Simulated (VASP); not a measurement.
# VMo (Cmmm) in VASP: further runs

The runs below take VMo through electric field gradients, with PBEsol.

Program: VASP 6.6.1. These are calculated values, not measurements. Logs are shortened: lines on timing, memory, paths and dates and some standing lists are left out, and cuts for length are marked.

## (1) The cell of the first run

The structure is orthorhombic, space group Cmmm (No. 65). The conventional cell has a = 2.356 Å, b = 3.409 Å, c = 3.241 Å, α = 90.00°, β = 90.00°, γ = 90.00°. V (site symmetry mmm) has 8 Mo at 2.00 to 2.35 Å and 6 V at 2.07 to 2.36 Å within 2.7 Å. Mo (site symmetry mmm) has 8 V at 2.00 to 2.35 Å and 6 Mo at 2.07 to 2.36 Å within 2.7 Å.

## (2) Electric field gradients, PBEsol (6.51 Å³/atom)

INCAR

```
SYSTEM = VMo
ALGO     = Normal         ! electronic algorithm
EDIFF    = 1E-8           ! SCF threshold, eV
ENCUT    = 520            ! plane-wave cutoff, eV
GGA      = PS             ! functional
ISIF     = 2              ! what is computed and relaxed
ISMEAR   = -1             ! smearing method
LASPH    = .TRUE.         ! aspherical terms in the spheres
LCHARG   = .FALSE.        ! write CHGCAR
LEFG     = .TRUE.       
LREAL    = .FALSE.        ! projectors in reciprocal space
LWAVE    = .FALSE.        ! write WAVECAR
NBANDS   = 20             ! bands
NELM     = 80             ! most SCF steps
PREC     = Accurate       ! precision mode
SIGMA    = 0.05           ! smearing width, eV
```

KPOINTS

```
k-points
0
G
  14 14 9
  0 0 0
```

POSCAR

```
VMo
1.0
    1.1780304707     -1.7042936773      0.0000000000
    1.1780304707      1.7042936773      0.0000000000
    0.0000000000      0.0000000000      3.2407322698
V Mo
1 1
Direct
    0.5000000000      0.5000000000      0.5000000000
    0.0000000000      0.0000000000      0.0000000000
```

Potentials or basis: VASP PAW PBE potentials, release 64 (V_sv, Mo_sv).

Launch:

```console
> cat potpaw_PBE.64/V_sv/POTCAR potpaw_PBE.64/Mo_sv/POTCAR > POTCAR
> mpirun -np 1 vasp_std > vasp.out
```

OUTCAR:

```text
SYSTEM = VMo
   EDIFF = 1E-8
   ENCUT = 520
   GGA = PS
   ISIF = 2
   ISMEAR = -1
   LASPH = .TRUE.
   LREAL = .FALSE.
   NELM = 80
   PREC = Accurate

 ion  position               nearest neighbor table
   1  0.500  0.500  0.500-   2 2.00   2 2.00   2 2.00   2 2.00   2 2.35   2 2.35   2 2.35   2 2.35

   2  0.000  0.000  0.000-   1 2.00   1 2.00   1 2.00   1 2.00   1 2.35   1 2.35   1 2.35   1 2.35

  LATTYP: Found a base centered orthorhombic cell.
 ALAT       =     2.3560609414
 B/A-ratio  =     1.4467314044
 C/A-ratio  =     1.3754874557

  Lattice vectors:

 A1 = (   1.1780304707,  -1.7042936773,   0.0000000000)
 A2 = (   1.1780304707,   1.7042936773,   0.0000000000)
 A3 = (   0.0000000000,   0.0000000000,   3.2407322698)

Analysis of symmetry for initial positions (statically):
=====================================================================
 Subroutine PRICEL returns:
 Original cell was already a primitive cell.

 Routine SETGRP: Setting up the symmetry group for a
 base centered orthorhombic supercell.

 Subroutine GETGRP returns: Found  8 space group operations
 (whereof  8 operations were pure point group operations)
 out of a pool of  8 trial point group operations.

The static configuration has the point symmetry D_2h.

Analysis of symmetry for dynamics (positions and initial velocities):
=====================================================================
 Subroutine PRICEL returns:
 Original cell was already a primitive cell.

 Routine SETGRP: Setting up the symmetry group for a
 base centered orthorhombic supercell.

 Subroutine GETGRP returns: Found  8 space group operations
 (whereof  8 operations were pure point group operations)
 out of a pool of  8 trial point group operations.

The dynamic configuration has the point symmetry D_2h.

 Subroutine INISYM returns: Found  8 space group operations
 (whereof  8 operations are pure point group operations),
 and found     1 'primitive' translations

----------------------------------------------------------------------------------------

                                     Primitive cell

  volume of cell :      13.0129

  direct lattice vectors                    reciprocal lattice vectors
     1.178030471 -1.704293677  0.000000000     0.424437239 -0.293376668  0.000000000
[... 124 lines left out ...]

 Free energy of the ion-electron system (eV)
  ---------------------------------------------------
  ext. energy  EPLUGINS =         0.00000000
  ---------------------------------------------------
  free energy    TOTEN  =        -0.45525915 eV

  energy without entropy =       -0.44435977  energy(sigma->0) =       -0.44980946

 E-fermi :  28.2794     XC(G=0): -18.4484

 val. band max:       28.2679014869   @ k =  -0.2143   0.1429   0.4444
 cond. band min:      28.2800711675   @ k =   0.3571   0.0000   0.1111
 fundamental gap:      0.0121696806
 Fermi energy:        28.2793974554

 k-point     1 :       0.0000    0.0000    0.0000
  band No.  band energies     occupation
      1     -38.7413      2.00000
      2     -34.7092      2.00000
      3     -15.4910      2.00000
      4      -9.4330      2.00000
      5      -7.7096      2.00000
      6      -5.4200      2.00000
[... 541 lines left out ...]
     19      37.8559      0.00000
     20      48.5764      0.00000

 [... further k-points ...]

------------------------ aborting loop because EDIFF is reached ----------------------------------------

  FORCE on cell =-STRESS in cart. coord.  units (eV):
  Direction    XX          YY          ZZ          XY          YZ          ZX
  --------------------------------------------------------------------------------------
  -------------------------------------------------------------------------------------
  Total       67.7589738     67.4664864     67.4518708      0.0000000      0.0000000      0.0000000
  in kB     8342.6360235   8306.6243204   8304.8248157      0.0000000      0.0000000      0.0000000
  external PRESSURE =    8318.0283865 kB  Pullay stress =       0.0000000 kB

 VOLUME and BASIS-vectors are now :
 -----------------------------------------------------------------------------
  energy-cutoff  :      520.00
  volume of cell :       13.01
      direct lattice vectors                 reciprocal lattice vectors
     1.178030471 -1.704293677  0.000000000     0.424437239 -0.293376668  0.000000000
     1.178030471  1.704293677  0.000000000     0.424437239  0.293376668  0.000000000
     0.000000000  0.000000000  3.240732270     0.000000000  0.000000000  0.308572235

 POSITION                                       TOTAL-FORCE (eV/Angst)
 -----------------------------------------------------------------------------------
      1.17803      0.00000      1.62037         0.000000      0.000000      0.000000
      0.00000      0.00000      0.00000        -0.000000     -0.000000      0.000000
 -----------------------------------------------------------------------------------
    total drift:                                0.000000      0.000000      0.000000

  FREE ENERGIE OF THE ION-ELECTRON SYSTEM (eV)
  ---------------------------------------------------
  free  energy   TOTEN  =        -0.4552591521 eV

  energy  without entropy=       -0.4443597694  energy(sigma->0) =       -0.44980946

 Electric field gradients (V/A^2)
---------------------------------------------------------------------
 ion       V_xx      V_yy      V_zz      V_xy      V_xz      V_yz
---------------------------------------------------------------------
   1      -0.509   -45.470    45.979     0.000     0.000     0.000
   2      44.681   -86.333    41.652    -0.000    -0.000    -0.000
---------------------------------------------------------------------

 Electric field gradients after diagonalization (V/A^2)
 (convention: |V_zz| > |V_xx| > |V_yy|)
----------------------------------------------------------------------
 ion       V_xx      V_yy      V_zz     asymmetry (V_yy - V_xx)/ V_zz
----------------------------------------------------------------------
   1     -45.470    -0.509    45.979       0.978
   2      44.681    41.652   -86.333       0.035
----------------------------------------------------------------------

           NMR quadrupolar parameters

 Cq : quadrupolar parameter    Cq=e*Q*V_zz/h
 eta: asymmetry parameters     (V_yy - V_xx)/ V_zz
 Q  : nuclear electric quadrupole moment in mb (millibarn)
----------------------------------------------------------------------
 ion       Cq(MHz)       eta       Q (mb)
----------------------------------------------------------------------
   1       0.111       0.978       1.000
   2      -0.209       0.035       1.000
----------------------------------------------------------------------
```

OSZICAR:

```text
N       E                     dE             d eps       ncg     rms          rms(c)
DAV:   1     0.295252146790E+03    0.29525E+03   -0.15151E+04 11552   0.164E+03
DAV:   2     0.571974180786E+01   -0.28953E+03   -0.27914E+03 11876   0.500E+02
DAV:   3    -0.885027327675E+00   -0.66048E+01   -0.65575E+01 12000   0.862E+01
DAV:   4    -0.915659207061E+00   -0.30632E-01   -0.30617E-01 12452   0.622E+00
DAV:   5    -0.915889011842E+00   -0.22980E-03   -0.22981E-03 12220   0.525E-01    0.119E+02
DAV:   6    -0.574913357924E+00    0.34098E+00   -0.37689E-01 12108   0.891E+00    0.665E+01
DAV:   7    -0.597147132971E+00   -0.22234E-01   -0.13250E+00 12572   0.152E+01    0.667E+00
DAV:   8    -0.455381369990E+00    0.14177E+00   -0.76226E-01 12536   0.130E+01    0.976E-01
DAV:   9    -0.455208427352E+00    0.17294E-03   -0.16944E-02 11988   0.194E+00    0.685E-01
DAV:  10    -0.455272068969E+00   -0.63642E-04   -0.50952E-04 12888   0.338E-01    0.200E-01
DAV:  11    -0.455261279610E+00    0.10789E-04   -0.12191E-04 13404   0.140E-01    0.110E-02
DAV:  12    -0.455259591135E+00    0.16885E-05   -0.70432E-06 12036   0.292E-02    0.808E-03
DAV:  13    -0.455258983365E+00    0.60777E-06   -0.19547E-07 12376   0.521E-03    0.159E-03
DAV:  14    -0.455259112702E+00   -0.12934E-06   -0.90307E-09  6768   0.119E-03    0.116E-03
DAV:  15    -0.455259143287E+00   -0.30584E-07   -0.15714E-09  6104   0.577E-04    0.544E-05
DAV:  16    -0.455259152092E+00   -0.88057E-08   -0.30962E-10  5988   0.226E-04
   1 F= -.45525915E+00 E0= -.44980946E+00  d E =-.108994E-01
```

stdout:

```text
POSCAR found type information on POSCAR V Mo
 POSCAR found :  2 types and       2 ions
 scaLAPACK will be used
 -----------------------------------------------------------------------------
|                                                                             |
|                                                                             |
|     You enforced a specific xc type in the INCAR file but a different       |
|     I HOPE YOU KNOW WHAT YOU ARE DOING!                                     |
|                                                                             |
 -----------------------------------------------------------------------------

 LDA part: xc-table for (Slater+PW92), standard interpolation
 POSCAR, INCAR and KPOINTS ok, starting setup
 FFT: planning ... GRIDC
 FFT: planning ... GRID_SOFT
 FFT: planning ... GRID
 WAVECAR not read
 entering main loop
ion   1

ion   2
```

Wall time 60 s (1 thread of Oxide Virtual Turin-like, shared host); peak memory 0.15 GiB.

The run converged, but its numbers aren't listed here, since they failed a check.

Caveat: atoms lie so close that the PAW spheres overlap strongly, which falsifies energies and pressures; the cell stands under pressure; without QUAD_EFG the Cq values of the log hold for a quadrupole moment of 1 mb, not for the nuclei; the PAW data sets were made with another functional, which shifts forces and pressure a little.

(Continued in part 2 of 3.)
